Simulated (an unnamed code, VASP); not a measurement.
# Cross-check of SiC (Moissanite 3C) between VASP and the unnamed code, part 2 of 2

Wanted: the spread between two codes on one cell, functional and k mesh. The cell is taken from a series of runs on this material, whose earlier steps may have relaxed, scaled, displaced or heated it; both programs get it as it stands. Other levels of theory on this material are compared in a session of their own.

VASP 6.6.1 and the unnamed code.

So far: The starting structure; VASP: dielectric response, PBE.

### 3. The unnamed code: dielectric response, PBE

Level of this step: the unnamed code beside VASP: Kohn-Sham DFT, plane waves, PBE (unnamed code).

The unnamed code runs on its default PAW (the set named soft_2) files.

The same cell, functional and mesh now go to the unnamed code, which takes its cutoff from its data sets.

Input file input.yaml:

```yaml
crystal:
  lattice:
    - [0.0, 2.1898721311, 2.1898721311]
    - [2.1898721311, 0.0, 2.1898721311]
    - [2.1898721311, 2.1898721311, 0.0]
  atoms:
    - { symbol: Si, position: [0.0, 0.0, 0.0] }
    - { symbol: C, position: [0.25, 0.25, 0.25] }
kpoints:
  mp_grid: { grid: [10, 10, 10] }
hamiltonian:
  xc: pbe
scf:
  occupations: { method: fixed }
output:
  eigenvalues: true
dielectric: {}
```

Started as:

```
$ dft run input.yaml --threads 4 --pin off --max-ram 8192MiB --backend cpu --events-out ev --progress --plain --runs-dir out
```

Numbers of over 12 decimals in the logs are rounded to 6 here.

Log:

```text
Engine: dft, aarch64-unknown-linux-gnu
Pseudopotentials: kind: paw
Pseudopotential: Si, paw, valence charge 4, recommended cutoff 420 eV (normal), Si.paw
Pseudopotential: C, paw, valence charge 4, recommended cutoff 420 eV (normal), C.paw
Functional definition: PBE
  parameter kappa = 0.804
  parameter beta = 0.066725
  exchange = pbe_x(kappa = kappa, mu = beta*pi^2/3)
  correlation = pbe_c(beta = beta)
Crystal: 2 atoms, lattice volume = 21.003 Å³
Basis set: ecut = 420 eV, 411 PW (Γ), exchange–correlation on 48×48×48 points (8 copies of the dense FFT grid, shifted against one another)
Bands: 8, of which v1, the nominal top of the filled ones, is band 4 counted from 1 (3 counted from 0)
Symmetry: 24 space group operations
k-points: 171 of 1000 (irreducible under 4 space group operations, time reversal used)
Non-local potential: Si, projectors of the file, l = 0: 2, l = 1: 2, l = 2: 2
Non-local potential: C, projectors of the file, l = 0: 2, l = 1: 2, l = 2: 1
PAW form: soft (Blöchl's): semilocal exchange-correlation on the pseudo side does not see the compensation charge
PAW one-centre angular grid: Si, 110 points (default); XC on 64 Gauss nodes
PAW one-centre angular grid: C, 110 points (default); XC on 64 Gauss nodes
Initial density: superposition of atomic densities (neutral atoms: chi_scale 0, normalization atom), corrected by the library's trained network
Initial wavefunctions: pseudopotential atomic-orbital guess
Functional: x = pbe(κ = 0.804, μ = 0.219515), c = pbe(β = 0.066725)
SCF iter   1: F=—  HF=-887.160253 eV  |F-HF|=—  |Δ(HF+E_count)|=         —  Δρ=2.40e-3  dr2=1.30e-3  ethr=1.77e-3  ⟨swp⟩=4.8  Hψ=9663  notcnv=0  defer=280
preconditioner: auto → none  [insulator: Δε(μ)=1.348 eV  Ē_g=13.903 eV  n_scr=0 (ndim 8)  ℏωp=22.9 eV  f_vac=0.000  ε∞_Penn≈3.7]
SCF iter   2: F=—  HF=-887.160124 eV  |F-HF|=—  |Δ(HF+E_count)|=   1.29e-4  Δρ=9.11e-4  dr2=1.19e-4  ethr=1.62e-5  ⟨swp⟩=2.7  Hψ=3576  notcnv=0  defer=330
SCF iter   3: F=—  HF=-887.160123 eV  |F-HF|=—  |Δ(HF+E_count)|=   7.60e-7  Δρ=3.69e-4  dr2=7.42e-6  ethr=1.48e-6  ⟨swp⟩=2.7  Hψ=2050  notcnv=0  defer=249
SCF iter   4: F=—  HF=-887.160151 eV  |F-HF|=—  |Δ(HF+E_count)|=   2.75e-5  Δρ=4.44e-5  dr2=4.03e-7  ethr=9.27e-8  ⟨swp⟩=2.1  Hψ=2166  notcnv=0  defer=44
SCF iter   5: F=—  HF=-887.160152 eV  |F-HF|=—  |Δ(HF+E_count)|=   8.14e-7  Δρ=3.14e-6  dr2=1.18e-9  ethr=5.04e-9  ⟨swp⟩=2.2  Hψ=1943  notcnv=0
SCF iter   6: F=-887.160152 eV  HF=-887.160152 eV  |F-HF|=2.35e-11  |Δ(HF+E_count)|=   1.94e-9  Δρ=3.93e-7  dr2=2.17e-11  ethr=1.25e-12  ⟨swp⟩=4.0  Hψ=5605  notcnv=0
SCF 1 converged in 6 iterations: F = -887.160152 eV  dr2 = 2.17e-11
  greatest PAW one-centre occupation: 0.643 electrons in one spin orbital (limit 2), on the C atom at site 1 (counted from 0), in its partial waves of l = 0
NSCF: frozen V_eff on 2 k-points
DFPT response loops at Γ: preconditioner auto → none (the input reference at scf.mixing.eps_inf says where Resta's filter doesn't serve); β = 0.50; Broyden in place of MSR1
── the response to a field inside a basis, on 10×10×10 k-points: an SCF that follows is theirs, and a resumed run solves both again ──
Bands: 5, of which v1, the nominal top of the filled ones, is band 4 counted from 1 (3 counted from 0)
k-points: 110 of 1000 (irreducible under 6 space group operations, time reversal used)
Initial density: handed on by an earlier stage of this run
Initial wavefunctions: pseudopotential atomic-orbital guess (no wavefunctions were taken with the density)
Eigensolver: Dense (110 Hₖ)
SCF iter   1: F=—  HF=-887.161382 eV  |F-HF|=—  |Δ(HF+E_count)|=         —  Δρ=3.64e-4  dr2=4.05e-6  ethr=1.00e-1
preconditioner: auto → none  [insulator: Δε(μ)=1.596 eV  Ē_g=10.607 eV  n_scr=0 (ndim 8)  ℏωp=22.9 eV  f_vac=0.000  ε∞_Penn≈5.7]
SCF iter   2: F=—  HF=-887.161388 eV  |F-HF|=—  |Δ(HF+E_count)|=   5.38e-6  Δρ=1.82e-4  dr2=9.93e-7  ethr=5.06e-8
SCF iter   3: F=—  HF=-887.161390 eV  |F-HF|=—  |Δ(HF+E_count)|=   2.05e-6  Δρ=3.81e-5  dr2=2.19e-7  ethr=1.24e-8
SCF iter   4: F=-887.161390 eV  HF=-887.161390 eV  |F-HF|=4.53e-10  |Δ(HF+E_count)|=   2.84e-8  Δρ=3.51e-6  dr2=8.83e-10  ethr=2.73e-9
SCF 1 converged in 4 iterations: F = -887.161390 eV  dr2 = 8.83e-10
DFPT response loops at Γ: mixed as the last ones told, above
SCF converged after 6 iterations
Free energy (F): -887.160152 eV
Harris-Foulkes:  -887.160152 eV  (|F-HF|=2.35e-11)
Internal energy: -887.160152 eV  (E = F + TS)
E sigma→0 (E₀):  -887.160152 eV
Fermi energy:    9.292771 eV
--- Per-component energies (eV) ---
  E_band       = 27.508005
  E_kinetic    = 134.917751
  E_local      = -105.318489  (includes V_loc(G=0)·N_el)
  E_nonlocal   = 51.664354
  E_hartree    = 32.204431
  E_xc         = -105.236859
  E_vxc        = -109.023025  (∫ρ·V_xc dr)
  E_paw        = -612.021446  (= ΣΔE_a)
  E_vpaw       = -9.141425  (= ΣTr[D̂ρ^β])
  E_aug_tail   = 0.000011  (compensation charges beyond the density's cutoff)
  E_ewald      = -283.369905
  E_smearing   = -0.000000  (= −TS)
  E_closure    = -0.000000  (closes the sum)
  Σ components = -887.160152   (vs F -887.160152, Δ=0.00e0)
--- Band table (eV; the first three rows and the last of 171) ---
  k-point 0: bands = ["-5.9944", "9.2928", "9.2928", "9.2928", "15.3324", "16.4995", "16.4995", "16.4995"]
  k-point 1: bands = ["-5.8013", "8.2859", "9.1595", "9.1595", "15.6207", "16.7401", "16.7401", "16.7495"]
  k-point 2: bands = ["-5.2308", "6.1802", "8.8536", "8.8536", "15.3574", "17.1015", "17.1015", "17.9280"]
  k-point 170: bands = ["-1.0777", "2.2335", "4.1891", "5.4903", "14.4210", "17.6612", "19.0193", "19.9406"]
--- Dielectric response (ions clamped): 3 representative field directions + reference, inside a basis on a mesh of 1000 k-points (Σ response iterations 12) ---
  ε∞ (high-frequency dielectric tensor):
        7.002038    -0.000000    -0.000000
       -0.000000     7.002038     0.000000
       -0.000000     0.000000     7.002038
  Born effective charges Z* (e; rows j = field, columns β = displacement):
    site 0:
         2.70184    0.00000   -0.00000
        -0.00000    2.70184    0.00000
         0.00000    0.00000    2.70184
    site 1:
        -2.70184   -0.00000    0.00000
         0.00000   -2.70184   -0.00000
        -0.00000   -0.00000   -2.70184
  Z* charge neutrality: 9.265e-4 e pre-enforcement
  solved inside a basis spanned on kpoints, on 10×10×10 k-points, its susceptibility summed on 14×14×14: ε∞ is read to err by 2.0e-2, Z* by 9.5e-3 e (field_mesh: kpoints solves on kpoints); Z* is corrected for what the basis lacks
```

Wall time 11 s (4 threads of Arm Neoverse N1, shared host); peak memory 0.4 GiB.

The column dr2 measures how far the density is from self-consistency, as an energy; F and HF (Harris–Foulkes) agree once it is small.

### 4. Side by side

Known differences besides the potentials themselves: fixed occupations in the unnamed code, narrow Gaussian smearing in VASP; VASP's response is taken on the typed mesh, the unnamed code refines its own for the field response alone; the cutoff is 420 eV in the unnamed code and 520 eV in VASP. Total energies have different zeros and are not compared.

Both answers:

| quantity | unnamed code | VASP | difference |
| --- | --- | --- | --- |
| ε∞ xx | 7.00 | 7.04 | -0.54 % |
| ε∞ yy | 7.00 | 7.04 | -0.54 % |
| ε∞ zz | 7.00 | 7.04 | -0.54 % |
| Born charge of Si1 (mean of the diagonal) (e) | 2.70 | 2.68 | +0.02 |
| Born charge of C2 (mean of the diagonal) (e) | -2.70 | -2.68 | -0.02 |

### 5. Results

```yaml
difference_in_eps_infinity_xx_dielectric_response_pbe: -0.54 %
```

**Reading.** The difference in ε∞ xx is -0.54 % (dielectric response, PBE), within the 5 % picked in this series as the mark of a large difference. 3 further pairs of this series are not shown here. Such differences can come from data sets, numerical settings and the points named under the comparisons, not from the functional's error against experiment.

[Lines on the potential files, build, host, timing and source positions are cut from VASP's logs without a mark.]

[Logs are printed without paths, hosts, clocks, repeated set-up lines and the standing remarks that a program may print on its own settings, such as how far it seeks lower states.]

[Hosts, paths, dates, database ids (printed as entryN), source tags and the programs' standing remarks are cut or masked in the printed files.]

[VASP runs that did not converge can be left out without a line of their own.]
